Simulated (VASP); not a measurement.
# LaAgSb2 (P4/nmm) in VASP: further runs, part 2 of 2

VASP 6.6.1.

### 4 Single point, PBEsol (23.24 Å³/atom)

This run uses another cell than the first one, of 23.24 Å³/atom.

INCAR reads:

```
PREC     = Accurate       # precision mode
ENCUT    = 520            # plane-wave cutoff, eV
EDIFF    = 1E-7           # SCF threshold, eV
ISMEAR   = 0              # smearing method
SIGMA    = 0.1            # smearing width, eV
LREAL    = F              # projectors in reciprocal space
LASPH    = T              # aspherical terms in the spheres
NELM     = 80             # most SCF steps
ALGO     = Normal         # electronic algorithm
ISIF     = 2              # what is computed and relaxed
LWAVE    = F              # write WAVECAR
LCHARG   = T              # write CHGCAR
GGA      = PS             # functional
LELF     = T              # ELF
LVHAR    = T            
NBANDS   = 42             # bands
```

KPOINTS reads:

```
Automatic mesh
0
Gamma
  8 8 4
```

POSCAR reads:

```
LaAgSb2
1.0
    4.2831151114      0.0000000000      0.0000000000
    0.0000000000      4.2831151114      0.0000000000
    0.0000000000      0.0000000000     10.1361737815
La Ag Sb
2 2 4
Direct
    0.0000000000      0.5000000000      0.2574485357
    0.5000000000      0.0000000000      0.7425514643
    0.0000000000      0.0000000000      0.0000000000
    0.5000000000      0.5000000000      0.0000000000
    0.0000000000      0.5000000000      0.8230458082
    0.5000000000      0.0000000000      0.1769541918
    0.0000000000      0.0000000000      0.5000000000
    0.5000000000      0.5000000000      0.5000000000
```

Potentials or basis: VASP PAW PBE potentials, release 64 (La, Ag, Sb).

The run is started by

```
> cat potpaw_PBE.64/La/POTCAR potpaw_PBE.64/Ag/POTCAR potpaw_PBE.64/Sb/POTCAR > POTCAR
> mpirun -np 1 vasp_std > vasp.out
```

OUTCAR:

```text
PREC = Accurate
   ENCUT = 520
   EDIFF = 1E-7
   ISMEAR = 0
   LREAL = F
   LASPH = T
   NELM = 80
   ISIF = 2
   GGA = PS

 ion  position               nearest neighbor table
   1  0.000  0.500  0.257-   6 3.14   6 3.14   6 3.14   6 3.14   7 3.26   8 3.26   8 3.26   7 3.26
                             4 3.38   3 3.38   4 3.38   3 3.38
   2  0.500  0.000  0.743-   5 3.14   5 3.14   5 3.14   5 3.14   8 3.26   8 3.26   7 3.26   7 3.26
                             3 3.38   4 3.38   4 3.38   3 3.38
   3  0.000  0.000  0.000-   5 2.79   6 2.79   5 2.79   6 2.79   4 3.03   4 3.03   4 3.03   4 3.03
                             2 3.38   1 3.38   2 3.38   1 3.38
   4  0.500  0.500  0.000-   5 2.79   6 2.79   6 2.79   5 2.79   3 3.03   3 3.03   3 3.03   3 3.03
                             1 3.38   2 3.38   2 3.38   1 3.38
   5  0.000  0.500  0.823-   3 2.79   4 2.79   3 2.79   4 2.79   2 3.14   2 3.14   2 3.14   2 3.14

   6  0.500  0.000  0.177-   3 2.79   4 2.79   4 2.79   3 2.79   1 3.14   1 3.14   1 3.14   1 3.14

   7  0.000  0.000  0.500-   8 3.03   8 3.03   8 3.03   8 3.03   2 3.26   2 3.26   1 3.26   1 3.26

   8  0.500  0.500  0.500-   7 3.03   7 3.03   7 3.03   7 3.03   2 3.26   1 3.26   1 3.26   2 3.26

  LATTYP: Found a simple tetragonal cell.
 ALAT       =     4.2831151114
 C/A-ratio  =     2.3665424622

  Lattice vectors:

 A1 = (   4.2831151114,   0.0000000000,   0.0000000000)
 A2 = (   0.0000000000,   4.2831151114,   0.0000000000)
 A3 = (   0.0000000000,   0.0000000000,  10.1361737815)

Analysis of symmetry for initial positions (statically):
=====================================================================
 Subroutine PRICEL returns:
 Original cell was already a primitive cell.

 Routine SETGRP: Setting up the symmetry group for a
 simple tetragonal supercell.

 Subroutine GETGRP returns: Found 16 space group operations
 (whereof  8 operations were pure point group operations)
 out of a pool of 16 trial point group operations.

The static configuration has the point symmetry D_2d.
 The point group associated with its full space group is D_4h.

[... 151 lines left out ...]
   LHFCALC =     F    Hartree Fock is set to
   AEXX    =    0.0000 exact exchange contribution
   IVDW    =     0    specifies the selected vdW correction
   LEPSILON=     F    determine dielectric tensor
   LRPA    =     F    only Hartree local field effects (RPA)
 non-spin polarized calculation
 Gauss-broadening in eV      SIGMA  =   0.10
  energy-cutoff  :      520.00
  volume of cell :      185.95
 maximum number of plane-waves:      5064
 NGX is ok and might be reduce to    32
   NGX = 15   NGY = 15   NGZ = 37

 number of electron      63.9999977 magnetization

 Free energy of the ion-electron system (eV)
  ---------------------------------------------------
  ext. energy  EPLUGINS =         0.00000000
  ---------------------------------------------------
  free energy    TOTEN  =       -41.33556806 eV

  energy without entropy =      -41.31979482  energy(sigma->0) =      -41.32768144

 E-fermi :   9.6193     XC(G=0): -11.0840

 val. band max:        9.6056449618   @ k =   0.2500   0.0000   0.2500
 cond. band min:       9.6221307681   @ k =   0.1250   0.0000   0.0000
 fundamental gap:      0.0164858064
 Fermi energy:         9.6192755387

 k-point     1 :       0.0000    0.0000    0.0000
  band No.  band energies     occupation
      1     -22.5048      2.00000
      2     -22.5024      2.00000
      3      -6.6952      2.00000
      4      -6.4893      2.00000
      5      -6.3056      2.00000
      6      -6.3056      2.00000
[... 1069 lines left out ...]
     41      12.2882      0.00000
     42      12.2895      0.00000

 [... further k-points ...]

------------------------ aborting loop because EDIFF is reached ----------------------------------------

  FORCE on cell =-STRESS in cart. coord.  units (eV):
  Direction    XX          YY          ZZ          XY          YZ          ZX
  --------------------------------------------------------------------------------------
  -------------------------------------------------------------------------------------
  Total        9.3034065      9.3034065      9.1814621      0.0000000      0.0000000      0.0000000
  in kB       80.1602460     80.1602460     79.1095450      0.0000000      0.0000000      0.0000000
  external PRESSURE =      79.8100123 kB  Pullay stress =       0.0000000 kB

 VOLUME and BASIS-vectors are now :
 -----------------------------------------------------------------------------
  energy-cutoff  :      520.00
  volume of cell :      185.95
      direct lattice vectors                 reciprocal lattice vectors
     4.283115111  0.000000000  0.000000000     0.233474930  0.000000000  0.000000000
     0.000000000  4.283115111  0.000000000     0.000000000  0.233474930  0.000000000
     0.000000000  0.000000000 10.136173782     0.000000000  0.000000000  0.098656556

 POSITION                                       TOTAL-FORCE (eV/Angst)
 -----------------------------------------------------------------------------------
      0.00000      2.14156      2.60954        -0.000000      0.000000      0.006496
      2.14156      0.00000      7.52663         0.000000      0.000000     -0.006496
      0.00000      0.00000      0.00000        -0.000000      0.000000      0.000000
      2.14156      2.14156      0.00000        -0.000000     -0.000000      0.000000
      0.00000      2.14156      8.34254        -0.000000      0.000000     -0.003274
      2.14156      0.00000      1.79364        -0.000000     -0.000000      0.003274
      0.00000      0.00000      5.06809        -0.000000     -0.000000      0.000000
      2.14156      2.14156      5.06809        -0.000000      0.000000      0.000000
 -----------------------------------------------------------------------------------
    total drift:                                0.000000     -0.000000     -0.000000

  FREE ENERGIE OF THE ION-ELECTRON SYSTEM (eV)
  ---------------------------------------------------
  free  energy   TOTEN  =       -41.3355680623 eV

  energy  without entropy=      -41.3197948237  energy(sigma->0) =      -41.32768144
```

stdout:

```text
POSCAR found type information on POSCAR LaAgSb
 POSCAR found :  3 types and       8 ions
 scaLAPACK will be used
 -----------------------------------------------------------------------------
|                                                                             |
|                                                                             |
|     You enforced a specific xc type in the INCAR file but a different       |
|     I HOPE YOU KNOW WHAT YOU ARE DOING!                                     |
|                                                                             |
 -----------------------------------------------------------------------------

 LDA part: xc-table for (Slater+PW92), standard interpolation
 POSCAR, INCAR and KPOINTS ok, starting setup
 FFT: planning ... GRIDC
 FFT: planning ... GRID_SOFT
 FFT: planning ... GRID
 WAVECAR not read
 entering main loop
```

Wall time 5.4 min (1 thread of Intel Xeon 6975P-C (Granite Rapids), shared host); peak memory 0.5 GiB.

What came out:

- Free energy: -41.3356 eV
- Pressure: 8.0 GPa
- Largest force: 0.006 eV/Å
- Band gap on the k mesh: zero (bands 32 and 33 overlap by 0.85 eV)

Forces on the atoms (eV/Å):
```
La   0.000  0.000  0.006
La   0.000  0.000 -0.006
Ag   0.000  0.000  0.000
Ag   0.000  0.000  0.000
Sb   0.000  0.000 -0.003
Sb   0.000  0.000  0.003
Sb   0.000  0.000  0.000
Sb   0.000  0.000  0.000
```

Levels at points of the mesh, in eV from the Fermi level:
```tsv
k point	band 29	band 30	band 31	band 32	band 33	band 34	band 35	band 36
(0.00, 0.00, 0.00)	-1.44	-0.66	0.25	0.40	0.40	1.58	2.05	2.05
(0.50, 0.00, 0.00)	-1.49	-1.49	-0.87	-0.87	-0.37	-0.37	2.29	2.29
(0.50, 0.50, 0.00)	-2.24	-2.24	-1.71	-1.71	2.06	2.06	2.50	2.50
(0.00, 0.00, 0.50)	-1.35	-1.30	-0.03	0.48	0.48	1.54	1.91	2.09
(0.50, 0.00, 0.50)	-0.74	-0.74	-0.65	-0.65	0.27	0.27	1.58	1.58
(0.50, 0.50, 0.50)	-2.09	-2.09	-1.79	-1.79	1.88	1.88	2.24	2.24
```

Caveat: the cell stands under pressure; the PAW data sets were made with another functional, which shifts forces and pressure a little; spin-orbit coupling is left out, which moves the levels of the heavy elements.

### 5 Overview

| cell | cutoff (eV) | smearing | gap on the mesh (eV) | pressure (GPa) | largest force (eV/Å) |
| --- | --- | --- | --- | --- | --- |
| a = 4.411, b = 4.411, c = 10.706 Å, 8 atoms, atomic positions A | 500 | fermi-dirac 0.15 eV | none | -1.3 | - |
| a = 4.255, b = 4.255, c = 9.931 Å, 8 atoms, atomic positions B | 520 | gaussian 0.1 eV | none | 11.6 | 0.01 |
| a = 4.283, b = 4.283, c = 10.136 Å, 8 atoms, atomic positions C | 520 | gaussian 0.1 eV | none | 8.0 | 0.01 |

Alike in all rows: task single point; level PBEsol; potentials or basis VASP PAW PBE potentials, release 64 (La, Ag, Sb); no spin polarisation; k mesh 8 × 8 × 4.

Caveats: the PAW data sets were made with another functional, which shifts forces and pressure a little; spin-orbit coupling is left out, which moves the levels of the heavy elements; the cell stands under pressure (at least some runs).

Total energies depend on the potentials used, so only differences within one code and one set of settings carry meaning.

The gap in the log of VASP goes by the Fermi energy; the results here count the filled bands.